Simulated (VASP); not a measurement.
# YAlSi (Cmcm) in VASP: single point with PBE

Aim: the single point of YAlSi with PBE.

All numbers are computed with VASP 6.6.1; they aren't measurements. Logs are shortened: lines on timing, memory, paths and dates and some standing lists are left out, and cuts for length are marked.

### 1 Starting point

The structure is orthorhombic, space group Cmcm (No. 63). Conventional cell: a = 3.980 Å, b = 10.339 Å, c = 5.705 Å, α = 90.00°, β = 90.00°, γ = 90.00°. Y (site symmetry m2m) has 5 Si at 2.92 to 3.03 Å and 4 Al at 3.17 Å as nearest neighbours. Around Al (site symmetry 2/m) lie 4 Si at 2.65 Å and 2 Al at 2.85 Å. Si (site symmetry m2m) has 4 Al at 2.65 Å and 5 Y at 2.92 to 3.03 Å as nearest neighbours.

The cell comes from a database or a generator and needn't be the stable form of this composition.

### 2 Single point, PBE

Contents of INCAR:

```
SYSTEM = YAlSi
PREC = Accurate
ENCUT = 520
EDIFF = 1E-6
ISMEAR = 0
SIGMA = 0.1
LREAL = .FALSE.
LASPH = .TRUE.
NELM = 100
ALGO = Fast
ISIF = 2
LWAVE = .FALSE.
LCHARG = .FALSE.
GGA = PE
NBANDS = 27
```

Contents of KPOINTS:

```
Automatic mesh
0
G
  6 6 4
  0 0 0
```

Contents of POSCAR:

```
YAlSi
1.0
    1.9901240000     -5.1693110000      0.0000000000
    1.9901240000      5.1693110000      0.0000000000
    0.0000000000      0.0000000000      5.7050310000
Y Al Si
2 2 2
Direct
    0.3051970000      0.6948030000      0.2500000000
    0.6948030000      0.3051970000      0.7500000000
    0.0000000000      0.0000000000      0.5000000000
    0.0000000000      0.0000000000      0.0000000000
    0.4016930000      0.5983070000      0.7500000000
    0.5983070000      0.4016930000      0.2500000000
```

Potentials or basis: VASP PAW PBE potentials, release 64 (Y_sv, Al, Si).

Started as:

```sh
cat potpaw_PBE.64/Y_sv/POTCAR potpaw_PBE.64/Al/POTCAR potpaw_PBE.64/Si/POTCAR > POTCAR
mpirun -np 1 vasp_std > vasp.out
```

OUTCAR:

```text
SYSTEM = YAlSi
   PREC = Accurate
   ENCUT = 520
   EDIFF = 1E-6
   ISMEAR = 0
   LREAL = .FALSE.
   LASPH = .TRUE.
   NELM = 100
   ISIF = 2
   GGA = PE

 ion  position               nearest neighbor table
   1  0.305  0.695  0.250-   6 2.92   6 2.92   5 3.02   5 3.02   6 3.03   4 3.17   3 3.17   4 3.17
                             3 3.17   3 3.46   4 3.46   2 3.66   2 3.66   2 3.66   2 3.66
   2  0.695  0.305  0.750-   5 2.92   5 2.92   6 3.02   6 3.02   5 3.03   3 3.17   4 3.17   3 3.17
                             4 3.17   3 3.46   4 3.46   1 3.66   1 3.66   1 3.66   1 3.66
   3  0.000  0.000  0.500-   6 2.65   5 2.65   6 2.65   5 2.65   4 2.85   4 2.85   2 3.17   1 3.17
                             1 3.17   2 3.17   1 3.46   2 3.46
   4  0.000  0.000  0.000-   6 2.65   5 2.65   6 2.65   5 2.65   3 2.85   3 2.85   2 3.17   1 3.17
                             1 3.17   2 3.17   1 3.46   2 3.46
   5  0.402  0.598  0.750-   3 2.65   4 2.65   3 2.65   4 2.65   2 2.92   2 2.92   1 3.02   1 3.02
                             2 3.03
   6  0.598  0.402  0.250-   3 2.65   4 2.65   3 2.65   4 2.65   1 2.92   1 2.92   2 3.02   2 3.02
                             1 3.03

  LATTYP: Found a base centered orthorhombic cell.
 ALAT       =     3.9802480000
 B/A-ratio  =     2.5974818655
 C/A-ratio  =     1.4333355610

  Lattice vectors:

 A1 = (   1.9901240000,  -5.1693110000,   0.0000000000)
 A2 = (   1.9901240000,   5.1693110000,   0.0000000000)
 A3 = (   0.0000000000,   0.0000000000,   5.7050310000)

Analysis of symmetry for initial positions (statically):
=====================================================================
 Subroutine PRICEL returns:
 Original cell was already a primitive cell.

 Routine SETGRP: Setting up the symmetry group for a
 base centered orthorhombic supercell.

 Subroutine GETGRP returns: Found  8 space group operations
 (whereof  4 operations were pure point group operations)
 out of a pool of  8 trial point group operations.

The static configuration has the point symmetry C_2h.
 The point group associated with its full space group is D_2h.

Analysis of symmetry for dynamics (positions and initial velocities):
=====================================================================
 Subroutine PRICEL returns:
 Original cell was already a primitive cell.

 Routine SETGRP: Setting up the symmetry group for a
 base centered orthorhombic supercell.

 Subroutine GETGRP returns: Found  8 space group operations
 (whereof  4 operations were pure point group operations)
 out of a pool of  8 trial point group operations.

The dynamic configuration has the point symmetry C_2h.
 The point group associated with its full space group is D_2h.

 Subroutine INISYM returns: Found  8 space group operations
 (whereof  4 operations are pure point group operations),
 and found     1 'primitive' translations

----------------------------------------------------------------------------------------

                                     Primitive cell

  volume of cell :     117.3818

  direct lattice vectors                    reciprocal lattice vectors
     1.990124000 -5.169311000  0.000000000     0.251240626 -0.096724689  0.000000000
     1.990124000  5.169311000  0.000000000     0.251240626  0.096724689  0.000000000
     0.000000000  0.000000000  5.705031000     0.000000000  0.000000000  0.175283885

  length of vectors
     5.539166882  5.539166882  5.705031000     0.269216489  0.269216489  0.175283885

  position of ions in fractional coordinates (direct lattice)
     0.305197000  0.694803000  0.250000000
     0.694803000  0.305197000  0.750000000
     0.000000000  0.000000000  0.500000000
     0.000000000  0.000000000  0.000000000
     0.401693000  0.598307000  0.750000000
     0.598307000  0.401693000  0.250000000

  ion indices of the primitive-cell ions
   primitive index   ion index
                 1           1
                 2           2
                 3           3
                 4           4
                 5           5
                 6           6

----------------------------------------------------------------------------------------

 KPOINTS: Automatic mesh

Automatic generation of k-mesh.
 Grid dimensions read from file:
 generate k-points for:    6    6    4

 Generating k-lattice:

  Cartesian coordinates                     Fractional coordinates (reciprocal lattice)
     0.041873438 -0.016120782  0.000000000     0.166666667 -0.000000000  0.000000000
     0.041873438  0.016120782  0.000000000    -0.000000000  0.166666667  0.000000000
     0.000000000  0.000000000  0.043820971     0.000000000  0.000000000  0.250000000

  Length of vectors
     0.044869415  0.044869415  0.043820971

  Shift w.r.t. Gamma in fractional coordinates (k-lattice)
     0.000000000  0.000000000  0.000000000

 Subroutine IBZKPT returns following result:
 ===========================================

 Found     39 irreducible k-points:

 Following reciprocal coordinates:
            Coordinates               Weight
  0.000000  0.000000  0.000000      1.000000
  0.166667 -0.000000  0.000000      4.000000
  0.333333  0.000000  0.000000      4.000000
  0.500000  0.000000  0.000000      2.000000
  0.166667  0.166667  0.000000      2.000000
  0.333333  0.166667  0.000000      4.000000
[... 16 lines left out ...]
  0.333333  0.333333  0.250000      4.000000
  0.500000  0.333333  0.250000      8.000000
 [... further k-points ...]
   k-points           NKPTS =     39   k-points in BZ     NKDIM =     39   number of bands    NBANDS=     27
   number of dos      NEDOS =    301   number of ions     NIONS =      6
   total plane-waves  NPLWV =  74088
   dimension x,y,z NGX =    42 NGY =   42 NGZ =   42
   dimension x,y,z NGXF=    84 NGYF=   84 NGZF=   84
   ions per type =               2   2   2
   NGX,Y,Z   is equivalent  to a cutoff of  12.61, 12.61, 12.24 a.u.
   NGXF,Y,Z  is equivalent  to a cutoff of  25.21, 25.21, 24.48 a.u.
 SYSTEM =  YAlSi
   PREC   = accura    normal or accurate (medium, high low for compatibility)
   ISTART =      0    job   : 0-new  1-cont  2-samecut
   ICHARG =      2    charge: 1-file 2-atom 10-const
   ISPIN  =      1    spin polarized calculation?
   LNONCOLLINEAR =      F non collinear calculations
   LSORBIT =      F    spin-orbit coupling
   LASPH  =      T    aspherical Exc in radial PAW
   ENCUT  =  520.0 eV  38.22 Ry    6.18 a.u.  10.30 10.30 10.61*2*pi/ulx,y,z
   NELM   =    100;   NELMIN=  2; NELMDL= -5     # of ELM steps
   EDIFF  = 0.1E-05   stopping-criterion for ELM
   LREAL  =      F    real-space projection
   EDIFFG = 0.1E-04   stopping-criterion for IOM
   NSW    =      0    number of steps for IOM
   IBRION =     -1    ionic relax: 0-MD 1-quasi-New 2-CG
   NFREE  =      0    steps in history (QN), initial steepest desc. (CG)
   ISIF   =      2    stress and relaxation
   ISYM   =      2    0-nonsym 1-usesym 2-fastsym
   POTIM  = 0.5000    time-step for ionic-motion
   TEBEG  =    0.0;   TEEND  =   0.0 temperature during run
   PSTRESS=    0.0 pullay stress
   NELECT =      36.0000    total number of electrons
   NUPDOWN=      -1.0000    fix difference up-down
   EMIN   =  10.00;   EMAX   =-10.00  energy-range for DOS
   EFERMI =   0.00;   METHOD = LEGACY
   ISMEAR =     0;   SIGMA  =   0.10  broadening in eV -4-tet -1-fermi 0-gaus
   EFERMI_NEDOS =   21; number of points for ismear=-14 and -15
   IALGO  =     68    algorithm
   IMIX   =      4    mixing-type and parameters
     AMIX     =   0.40;   BMIX     =  1.00
     AMIX_MAG =   1.60;   BMIX_MAG =  1.00
  volume/ion in A,a.u.               =      19.56       132.02
  Fermi-wavevector in a.u.,A,eV,Ry     =   1.104016  2.086288 16.583481  1.218851
  Thomas-Fermi vector in A             =   2.240483
   LORBIT       =      0    0 simple, 1 ext, 2 COOP (PROOUT), +10 PAW based schemes
   GGA     = PE    functional components
   LHFCALC =     F    Hartree Fock is set to
   AEXX    =    0.0000 exact exchange contribution
   IVDW    =     0    specifies the selected vdW correction
   LEPSILON=     F    determine dielectric tensor
   LRPA    =     F    only Hartree local field effects (RPA)
 non-spin polarized calculation
 RMM-DIIS sequential band-by-band and
 Gauss-broadening in eV      SIGMA  =   0.10
  energy-cutoff  :      520.00
  volume of cell :      117.38
 maximum number of plane-waves:      3181
 NGX is ok and might be reduce to    42
   NGX = 21   NGY = 21   NGZ = 21

 number of electron      35.9999999 magnetization

 Free energy of the ion-electron system (eV)
  ---------------------------------------------------
  ext. energy  EPLUGINS =         0.00000000
  ---------------------------------------------------
  free energy    TOTEN  =       -35.05200816 eV

  energy without entropy =      -35.04116560  energy(sigma->0) =      -35.04658688

 E-fermi :   6.3659     XC(G=0): -10.3841

 val. band max:        6.3637234692   @ k =   0.3333   0.3333   0.2500
 cond. band min:       6.3868862300   @ k =   0.3333   0.0000   0.0000
 fundamental gap:      0.0231627608
 Fermi energy:         6.3659121348

 k-point     1 :       0.0000    0.0000    0.0000
  band No.  band energies     occupation
      1     -35.9007      2.00000
      2     -35.8648      2.00000
      3     -16.0965      2.00000
      4     -15.9955      2.00000
      5     -15.9946      2.00000
      6     -15.9095      2.00000
[... 19 lines left out ...]
     26      10.5452      0.00000
     27      10.8647      0.00000

 k-point     2 :       0.1667   -0.0000    0.0000
  band No.  band energies     occupation
      1     -35.8967      2.00000
      2     -35.8657      2.00000
      3     -16.0731      2.00000
      4     -16.0022      2.00000
      5     -15.9933      2.00000
      6     -15.9265      2.00000
[... 19 lines left out ...]
     26      10.3518      0.00000
     27      11.1263      0.00000

 k-point     3 :       0.3333    0.0000    0.0000
  band No.  band energies     occupation
      1     -35.8871      2.00000
      2     -35.8692      2.00000
      3     -16.0232      2.00000
      4     -16.0111      2.00000
      5     -16.0067      2.00000
      6     -15.9415      2.00000
[... 19 lines left out ...]
     26      10.7306      0.00000
     27      11.3169      0.00000

 k-point     4 :       0.5000    0.0000    0.0000
  band No.  band energies     occupation
      1     -35.8768      2.00000
      2     -35.8764      2.00000
      3     -16.0313      2.00000
      4     -16.0305      2.00000
      5     -15.9401      2.00000
      6     -15.9345      2.00000
[... 19 lines left out ...]
     26      11.0296      0.00000
     27      11.1557      0.00000

 k-point     5 :       0.1667    0.1667    0.0000
  band No.  band energies     occupation
      1     -35.8872      2.00000
      2     -35.8691      2.00000
      3     -16.0192      2.00000
      4     -16.0127      2.00000
      5     -16.0079      2.00000
      6     -15.9382      2.00000
[... 19 lines left out ...]
     26      10.9715      0.00000
     27      11.0312      0.00000

 k-point     6 :       0.3333    0.1667    0.0000
  band No.  band energies     occupation
      1     -35.8768      2.00000
      2     -35.8764      2.00000
      3     -16.0344      2.00000
      4     -16.0272      2.00000
      5     -15.9397      2.00000
      6     -15.9345      2.00000
[... 444 lines left out ...]
      1     -35.8920      2.00000
      2     -35.8703      2.00000
      3     -16.0762      2.00000
      4     -16.0122      2.00000
      5     -15.9891      2.00000
      6     -15.8945      2.00000
[... 19 lines left out ...]
     26      10.2007      0.00000
     27      10.5005      0.00000

 k-point    22 :      -0.1667    0.1667    0.2500
  band No.  band energies     occupation
      1     -35.8953      2.00000
      2     -35.8701      2.00000
      3     -16.0873      2.00000
      4     -16.0108      2.00000
      5     -15.9690      2.00000
      6     -15.8932      2.00000
[... 19 lines left out ...]
     26      10.1758      0.00000
     27      10.4626      0.00000

 k-point    23 :       0.3333    0.3333    0.2500
  band No.  band energies     occupation
      1     -35.8842      2.00000
      2     -35.8719      2.00000
      3     -16.0596      2.00000
      4     -16.0312      2.00000
      5     -16.0157      2.00000
      6     -15.9413      2.00000
[... 19 lines left out ...]
     26      10.5686      0.00000
     27      11.1384      0.00000

 k-point    24 :       0.5000    0.3333    0.2500
  band No.  band energies     occupation
      1     -35.8918      2.00000
      2     -35.8704      2.00000
      3     -16.0813      2.00000
      4     -16.0163      2.00000
      5     -15.9925      2.00000
      6     -15.8947      2.00000
[... 19 lines left out ...]
     26      10.2983      0.00000
     27      10.7613      0.00000

 [... further k-points ...]

------------------------ aborting loop because EDIFF is reached ----------------------------------------

  FORCE on cell =-STRESS in cart. coord.  units (eV):
  Direction    XX          YY          ZZ          XY          YZ          ZX
  --------------------------------------------------------------------------------------
  -------------------------------------------------------------------------------------
  Total        0.9876300     -0.0261411      0.1606291      0.0000000      0.0000000      0.0000000
  in kB       13.4804393     -0.3568079      2.1924713      0.0000000      0.0000000      0.0000000
  external PRESSURE =       5.1053676 kB  Pullay stress =       0.0000000 kB

 VOLUME and BASIS-vectors are now :
 -----------------------------------------------------------------------------
  energy-cutoff  :      520.00
  volume of cell :      117.38
      direct lattice vectors                 reciprocal lattice vectors
     1.990124000 -5.169311000  0.000000000     0.251240626 -0.096724689  0.000000000
     1.990124000  5.169311000  0.000000000     0.251240626  0.096724689  0.000000000
     0.000000000  0.000000000  5.705031000     0.000000000  0.000000000  0.175283885

 POSITION                                       TOTAL-FORCE (eV/Angst)
 -----------------------------------------------------------------------------------
      1.99012      2.01399      1.42626        -0.000000      0.039469     -0.000000
      1.99012     -2.01399      4.27877        -0.000000     -0.039469     -0.000000
      0.00000      0.00000      2.85252         0.000000      0.000000      0.000000
      0.00000      0.00000      0.00000        -0.000000      0.000000      0.000000
      1.99012      1.01636      4.27877        -0.000000      0.094792      0.000000
      1.99012     -1.01636      1.42626        -0.000000     -0.094792      0.000000
 -----------------------------------------------------------------------------------
    total drift:                                0.000000      0.000000      0.000000

  FREE ENERGIE OF THE ION-ELECTRON SYSTEM (eV)
  ---------------------------------------------------
  free  energy   TOTEN  =       -35.0520081608 eV

  energy  without entropy=      -35.0411655963  energy(sigma->0) =      -35.04658688
```

It took 2.6 min on 1 thread of AMD EPYC 9R45 (Zen 5), shared host; peak memory 0.31 GiB.

What came out:

```
Free energy            : -35.0520 eV
Pressure               : 0.5 GPa
Largest force          : 0.095 eV/Å
Band gap on the k mesh : none (metal or under the smearing width)
```

Forces on the atoms (eV/Å):
```
Y    0.000  0.039  0.000
Y    0.000 -0.039  0.000
Al   0.000  0.000  0.000
Al   0.000  0.000  0.000
Si   0.000  0.095  0.000
Si   0.000 -0.095  0.000
```

Levels at points of the mesh, in eV from the Fermi level:
```csv
k point,band 14,band 15,band 16,band 17,band 18,band 19,band 20,band 21,band 22,band 23
"(0.00, 0.00, 0.00)",-2.51,-1.83,-1.80,-1.23,-0.70,0.87,1.18,1.82,2.15,2.91
"(0.50, 0.00, 0.00)",-3.03,-2.62,-2.02,-1.81,-1.02,-0.21,0.87,2.34,3.30,3.59
"(0.50, 0.50, 0.00)",-2.08,-1.62,-1.27,-0.34,0.44,0.79,1.60,2.21,2.24,2.33
"(0.00, 0.00, 0.50)",-2.41,-2.08,-2.08,-0.94,-0.94,1.11,1.11,1.47,1.47,2.47
"(0.50, 0.00, 0.50)",-3.26,-2.01,-2.01,-1.05,-1.05,1.02,1.02,1.99,1.99,3.73
"(0.50, 0.50, 0.50)",-1.75,-1.53,-1.53,-0.50,-0.50,1.16,1.16,1.21,1.21,2.27
```
